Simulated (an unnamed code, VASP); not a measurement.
# CoSi in two plane-wave programs, part 2 of 2

Aim: how closely do two programs agree when they are given the same cell, functional and k mesh?

VASP 6.6.1 and the unnamed code.

So far: Set-up; VASP: single point, PBE.

The database entry behind the starting cell differs from later determinations by our own check (0.1 to 0.3 % short, probably kX units), so it need not match the best structure at ambient conditions.

## 3. The unnamed code: single point, PBE

Level of this step: the unnamed code beside VASP: Kohn-Sham DFT, plane waves, PBE (unnamed code).

The unnamed code runs on its default PAW (the set named soft_2) files.

The same cell, functional, mesh and smearing now go to the unnamed code, which takes its cutoff from its data sets.

Input file input.yaml:

```yaml
crystal:
  lattice:
    - [4.438, 0.0, 0.0]
    - [0.0, 4.438, 0.0]
    - [0.0, 0.0, 4.438]
  atoms:
    - { symbol: Co, position: [0.86, 0.64, 0.36], spin: 2.0 }
    - { symbol: Co, position: [0.64, 0.36, 0.86], spin: 2.0 }
    - { symbol: Co, position: [0.36, 0.86, 0.64], spin: 2.0 }
    - { symbol: Co, position: [0.14, 0.14, 0.14], spin: 2.0 }
    - { symbol: Si, position: [0.157, 0.343, 0.657] }
    - { symbol: Si, position: [0.343, 0.657, 0.157] }
    - { symbol: Si, position: [0.657, 0.157, 0.343] }
    - { symbol: Si, position: [0.843, 0.843, 0.843] }
hamiltonian:
  xc: pbe
  pseudopotentials: { kind: paw }
magnetization:
  spin_polarized: true
kpoints:
  mp_grid: { grid: [6, 6, 6] }
scf:
  occupations: { method: fermi_dirac, width: 0.05 }
  n_extra_bands: 6
output:
  forces: true
  stress: true
  eigenvalues: true
```

Launch:

```console
$ dft run input.yaml --threads 4 --pin off --max-ram 9216MiB --backend cpu --events-out ev --progress --plain --runs-dir out
```

Numbers of over 12 decimals in the logs are rounded to 6 here.

Log:

```text
Warning: the band count 48 (scf.n_extra_bands) hosts the net moment |M| = 8.0000 μB (N_el = 84) but caps the reachable moment at 2·n_bands − N_el = 12.0000 μB, below the 56 bands that the automatic rule leaves for it — a moment growing past the seed, or the majority channel's smearing tail, pins there with fewer empty majority states than that count leaves; raise or omit scf.n_extra_bands unless the cap is intended
scf.n_extra_bands = 6 over 42 filled bands (N_el = 84.0): the run solves 48 bands
Engine: dft, aarch64-unknown-linux-gnu
Pseudopotentials: kind: paw
Pseudopotential: Co, paw, valence charge 17, recommended cutoff 420 eV (normal), Co.paw
Pseudopotential: Si, paw, valence charge 4, recommended cutoff 420 eV (normal), Si.paw
Functional definition: PBE
  parameter kappa = 0.804
  parameter beta = 0.066725
  exchange = pbe_x(kappa = kappa, mu = beta*pi^2/3)
  correlation = pbe_c(beta = beta)
Crystal: 8 atoms, lattice volume = 87.410 Å³
Basis set: ecut = 420 eV, 1743 PW (Γ), exchange–correlation on 60×60×60 points (8 copies of the dense FFT grid, shifted against one another)
Bands: 48, of which v1, the nominal top of the filled ones, is band 42 counted from 1 (41 counted from 0)
Symmetry: 12 space group operations
Space group: P213 (ITA 198), of the structure as read, at distance tolerance 4.4e-5 Å
Magnetic group: BNS 198.9 (UNI 1511), of the structure as read, at distance tolerance 4.4e-5 Å
k-points: 24 of 216 (time reversal used)
Non-local potential: Co, projectors of the file, l = 0: 3, l = 1: 2, l = 2: 3, l = 3: 1
Non-local potential: Si, projectors of the file, l = 0: 2, l = 1: 2, l = 2: 2
PAW form: soft (Blöchl's): semilocal exchange-correlation on the pseudo side does not see the compensation charge
PAW one-centre angular grid: Co, 590 points (default); XC on 64 Gauss nodes
PAW one-centre angular grid: Si, 110 points (default); XC on 64 Gauss nodes
Initial density: superposition of atomic densities (chi_scale 0.1, normalization cell)
Starting moments: Σ|m| = 8 μB on 4 of 8 sites
Initial wavefunctions: pseudopotential atomic-orbital guess
Functional: x = pbe(κ = 0.804, μ = 0.219515), c = pbe(β = 0.066725)
iter 1 solved again at ethr=2.04e-3 eV; its pass at ethr=3.10e-3 eV (dr2=1.72e0 eV) is discarded
SCF iter   1: F=—  HF=-23044.549158 eV  |F-HF|=—  |Δ(HF+E_count)|=         —  Δρ=1.51e-1 (↑1.51e-1 ↓1.13e-1)  dr2=1.73e0  dr2_m=1.36e1  M=1.757 μB ∫|m|=2.813 μB  β_m=0.30  ethr=2.04e-3  ⟨swp⟩=1.0  Hψ=12474  notcnv=0
Mixer restart at iter 1: flushing history
preconditioner: auto → Kerker (q_TF=auto, 2.710 Å⁻¹)  [metal: Δε(μ)=0.001 eV  Ē_g=6.032 eV  σ=0.050 eV  W_gap=0.01  n_scr=26 (ndim 8)  ℏωp=28.6 eV  f_vac=0.000  D(μ)=9.58/eV (n_scr^D=122)]
spin=Collinear: Kerker preconditioning applied to the charge; magnetization (m = ρ↑ − ρ↓) channel mixes plain (no charge-response kernel on spin).
SCF iter   2: F=—  HF=-23046.101620 eV  |F-HF|=—  |Δ(HF+E_count)|=    1.55e0  Δρ=1.28e-1 (↑1.17e-1 ↓1.28e-1)  dr2=1.28e0  dr2_m=1.18e1  M=0.712 μB ∫|m|=1.738 μB  β_m=0.65  ethr=2.04e-3  ⟨swp⟩=2.0  Hψ=2957  notcnv=0
SCF iter   3: F=—  HF=-23052.584667 eV  |F-HF|=—  |Δ(HF+E_count)|=    6.48e0  Δρ=5.62e-2 (↑5.62e-2 ↓4.05e-2)  dr2=6.08e-1  dr2_m=1.75e0  M=0.140 μB ∫|m|=0.735 μB  β_m=0.82  ethr=1.53e-3  ⟨swp⟩=3.1  Hψ=4970  notcnv=0  defer=5
SCF iter   4: F=—  HF=-23052.809947 eV  |F-HF|=—  |Δ(HF+E_count)|=   2.25e-1  Δρ=2.55e-2 (↑2.55e-2 ↓6.97e-3)  dr2=6.83e-1  dr2_m=9.30e-2  M=-0.040 μB ∫|m|=0.051 μB  β_m=0.74  ethr=7.24e-4  ⟨swp⟩=2.6  Hψ=4510  notcnv=0  defer=9
SCF iter   5: F=—  HF=-23052.681941 eV  |F-HF|=—  |Δ(HF+E_count)|=   1.28e-1  Δρ=9.97e-3 (↑9.97e-3 ↓4.79e-3)  dr2=3.24e-2  dr2_m=3.76e-2  M=0.026 μB ∫|m|=0.138 μB  β_m=0.87  ethr=7.24e-4  ⟨swp⟩=2.1  Hψ=3612  notcnv=0  defer=11
SCF iter   6: F=—  HF=-23052.675575 eV  |F-HF|=—  |Δ(HF+E_count)|=   6.37e-3  Δρ=7.36e-3 (↑5.01e-3 ↓7.36e-3)  dr2=8.58e-2  dr2_m=1.41e-3  M=-0.009 μB ∫|m|=0.014 μB  β_m=0.87  ethr=3.86e-5  ⟨swp⟩=2.0  Hψ=3889  notcnv=0  defer=11
SCF iter   7: F=—  HF=-23052.675294 eV  |F-HF|=—  |Δ(HF+E_count)|=   2.82e-4  Δρ=4.02e-3 (↑2.40e-3 ↓4.02e-3)  dr2=1.76e-3  dr2_m=8.20e-3  M=-0.016 μB ∫|m|=0.051 μB  β_m=0.93  ethr=3.86e-5  ⟨swp⟩=2.1  Hψ=3737  notcnv=0  defer=13
SCF iter   8: F=—  HF=-23052.675143 eV  |F-HF|=—  |Δ(HF+E_count)|=   1.50e-4  Δρ=1.16e-3 (↑1.16e-3 ↓8.31e-4)  dr2=7.88e-5  dr2_m=7.88e-4  M=-0.005 μB ∫|m|=0.018 μB  β_m=0.97  ethr=2.09e-6  ⟨swp⟩=2.3  Hψ=3739  notcnv=0  defer=13
SCF iter   9: F=—  HF=-23052.675100 eV  |F-HF|=—  |Δ(HF+E_count)|=   4.39e-5  Δρ=1.46e-4 (↑1.46e-4 ↓4.69e-5)  dr2=7.36e-6  dr2_m=6.98e-6  M=-0.000 μB ∫|m|=0.002 μB  β_m=0.98  ethr=9.39e-8  ⟨swp⟩=2.1  Hψ=3516  notcnv=0  defer=13
SCF iter  10: F=—  HF=-23052.675113 eV  |F-HF|=—  |Δ(HF+E_count)|=   1.30e-5  Δρ=8.76e-6 (↑8.76e-6 ↓4.81e-6)  dr2=5.02e-8  dr2_m=1.07e-8  M=-0.000 μB ∫|m|=0.000 μB  β_m=0.99  ethr=8.76e-9  ⟨swp⟩=1.5  Hψ=2825  notcnv=0  defer=13
SCF iter  11: F=—  HF=-23052.675113 eV  |F-HF|=—  |Δ(HF+E_count)|=   2.05e-8  Δρ=4.17e-6 (↑4.17e-6 ↓2.97e-6)  dr2=3.62e-8  dr2_m=3.61e-10  M=0.000 μB ∫|m|=0.000 μB  β_m=1.00  ethr=5.98e-11  ⟨swp⟩=2.0  Hψ=4318  notcnv=0  defer=13
SCF iter  12: F=-23052.675113 eV  HF=-23052.675113 eV  |F-HF|=2.82e-9  |Δ(HF+E_count)|=   5.50e-9  Δρ=1.16e-6 (↑1.16e-6 ↓1.06e-6)  dr2=3.33e-9  dr2_m=6.16e-12  M=0.000 μB ∫|m|=0.000 μB  ethr=4.31e-11  ⟨swp⟩=3.4  Hψ=7086  notcnv=0
SCF 1 converged in 12 iterations: F = -23052.675113 eV  dr2 = 3.33e-9
  greatest PAW one-centre occupation: 1.000 electrons in one spin orbital (limit 2), on the Co atom at site 3 (counted from 0), in its partial waves of l = 1
WARN: the starting moments were not kept: the SCF closed with an absolute magnetisation of 5.7e-6 μB, where they sum to 8 μB in size (4 sites). That is at most 0.1 of that sum. Measured as dr2_m measures the in/out step, that magnetisation stands 1.1e-11 eV from none, at or under the dr2_threshold of 1.0e-7 eV: it is no larger than a step whose dr2_m would equal this threshold. The system may hold no moment; this SCF [...]
SCF converged after 12 iterations
Magnetization: 0.0000 μB (42.0000 up, 42.0000 down)
Absolute magnetization: 0.0000 μB (∫|ρ↑−ρ↓|, with the PAW one-centre terms)
Spin contamination: 0.0000 ħ² per cell (⟨S²⟩ above its minimum at these occupations)
Per-site moments (μB) at R_I (Å): [(9.24307167523011e-7, 0.941734), (9.243071671021124e-7, 0.941734), (9.243071676254472e-7, 0.941734), (9.24307167648634e-7, 0.941734), (-8.073724989073275e-8, 0.941734), (-8.073724988095697e-8, 0.941734), (-8.07372498229775e-8, 0.941734), (-8.073725014017549e-8, 0.941734)]
Free energy (F): -23052.675113 eV
Harris-Foulkes:  -23052.675113 eV  (|F-HF|=2.82e-9)
Internal energy: -23052.660689 eV  (E = F + TS)
E sigma→0 (E₀):  -23052.667901 eV
Entropy (-TS):   -0.014423 eV (-1.803 meV/atom)
Fermi energy:    16.655098 eV
--- Per-component energies (eV) ---
  E_band       = -953.273329
  E_kinetic    = 2009.782287
  E_local      = -14252.550225  (includes V_loc(G=0)·N_el)
  E_nonlocal   = 1921.616291
  E_hartree    = 6185.657614
  E_xc         = -869.368944
  E_vxc        = -1025.150284  (∫ρ·V_xc dr)
  E_paw        = -8118.645294  (= ΣΔE_a)
  E_vpaw       = -1978.295790  (= ΣTr[D̂ρ^β])
  E_aug_tail   = 0.000384  (compensation charges beyond the density's cutoff)
  E_ewald      = -9929.152802
  E_smearing   = -0.014423  (= −TS)
  E_closure    = -0.000000  (closes the sum)
  Σ components = -23052.675113   (vs F -23052.675113, Δ=0.00e0)
--- Forces (eV/Å), atoms counted from 1 ---
  atom   1  Co    -0.15157259     0.15157259    -0.15157259
  atom   2  Co     0.15157259    -0.15157259    -0.15157259
  atom   3  Co    -0.15157259    -0.15157259     0.15157259
  atom   4  Co     0.15157259     0.15157259     0.15157259
  atom   5  Si     0.02173238    -0.02173238     0.02173238
  atom   6  Si    -0.02173238     0.02173238     0.02173238
  atom   7  Si     0.02173238     0.02173238    -0.02173238
  atom   8  Si    -0.02173238    -0.02173238    -0.02173238
  max |Σ_I F_I| component: 1.63e-16 eV/Å
--- Stress (GPa, compression-positive) ---
       -0.274840      -0.000000       0.000000
       -0.000000      -0.274840       0.000000
        0.000000       0.000000      -0.274840
  P = ⅓ Tr σ = -0.2748 GPa (-2.748 kbar)
--- Band table (eV; the first three rows and the last of 48) ---
  k-point 0 ↑: bands = [... 38 lower, 15.8420, 15.8420, 16.6057, 16.6057, 16.6057, 19.0792, 19.0792, 19.0792, ... 2 higher]
  k-point 1 ↑: bands = [... 38 lower, 15.8432, 15.9209, 16.3665, 16.5295, 17.0421, 18.4489, 18.5778, 18.8618, ... 2 higher]
  k-point 2 ↑: bands = [... 38 lower, 15.8694, 15.9556, 16.2185, 16.3276, 17.4759, 17.9913, 18.1196, 18.3042, ... 2 higher]
  k-point 23 ↓: bands = [... 38 lower, 15.3908, 15.3908, 16.4057, 16.4057, 16.4057, 16.4057, 21.9255, 21.9255, ... 2 higher]
```

Run time: 8.7 s. Hardware: 4 threads of Arm Neoverse V1, shared host; peak memory 0.47 GiB; 33 s of CPU time.

The run ends at a pressure of -0.27 GPa, with forces up to 0.26 eV/Å.

## 4. Differences

Known differences besides the PAW data sets themselves: the data sets hold 84 valence electrons in the unnamed code (default PAW (the set named soft_2) files) and 52 in VASP; the cutoff is 420 eV in the unnamed code and 400 eV in VASP; VASP leaves aspherical gradient terms in its spheres out (LASPH is not set), the unnamed code keeps them. Total energies have different zeros and are not compared.

Compared:

```
      quantity  unnamed  VASP  difference
pressure (GPa)   -0.27  -0.62       +0.35
```

Forces (eV/Å; atoms numbered as in POSCAR):

```
atom         unnamed x, y, z            VASP x, y, z
 Co1   -0.152, 0.152, -0.152   -0.156, 0.156, -0.156
 Co2   0.152, -0.152, -0.152   0.156, -0.156, -0.156
 Co3   -0.152, -0.152, 0.152   -0.156, -0.156, 0.156
 Co4     0.152, 0.152, 0.152     0.156, 0.156, 0.156
 Si5    0.022, -0.022, 0.022    0.021, -0.021, 0.021
 Si6    -0.022, 0.022, 0.022    -0.021, 0.021, 0.021
 Si7    0.022, 0.022, -0.022    0.021, 0.021, -0.021
 Si8  -0.022, -0.022, -0.022  -0.021, -0.021, -0.021
```

The forces differ by 3.4 meV/Å r.m.s., which is 3.1 % of the r.m.s. force of 0.11 eV/Å (both taken over all components). The unnamed code's pressure holds a Pulay correction of 0.10 GPa; VASP's holds none.

## 5. Outcome

| Quantity | Value |
| --- | --- |
| r.m.s. force difference (single point, PBE) | 3.4 meV/Å |

**Reading.** The r.m.s. force difference is 3.4 meV/Å (single point, PBE), within the 12 meV/Å picked in this series as the mark of a large difference. Differences of this kind measure data sets and numerical settings, not the functional's error against experiment.

[Lines on the potential files, build, host, timing and source positions are cut from VASP's logs without a mark.]

[Logs are printed without paths, hosts, clocks, repeated set-up lines and the standing remarks that a program may print on its own settings, such as how far it seeks lower states.]

[Hosts, paths, dates, database ids (printed as entryN), source tags and the programs' standing remarks are cut or masked in the printed files.]
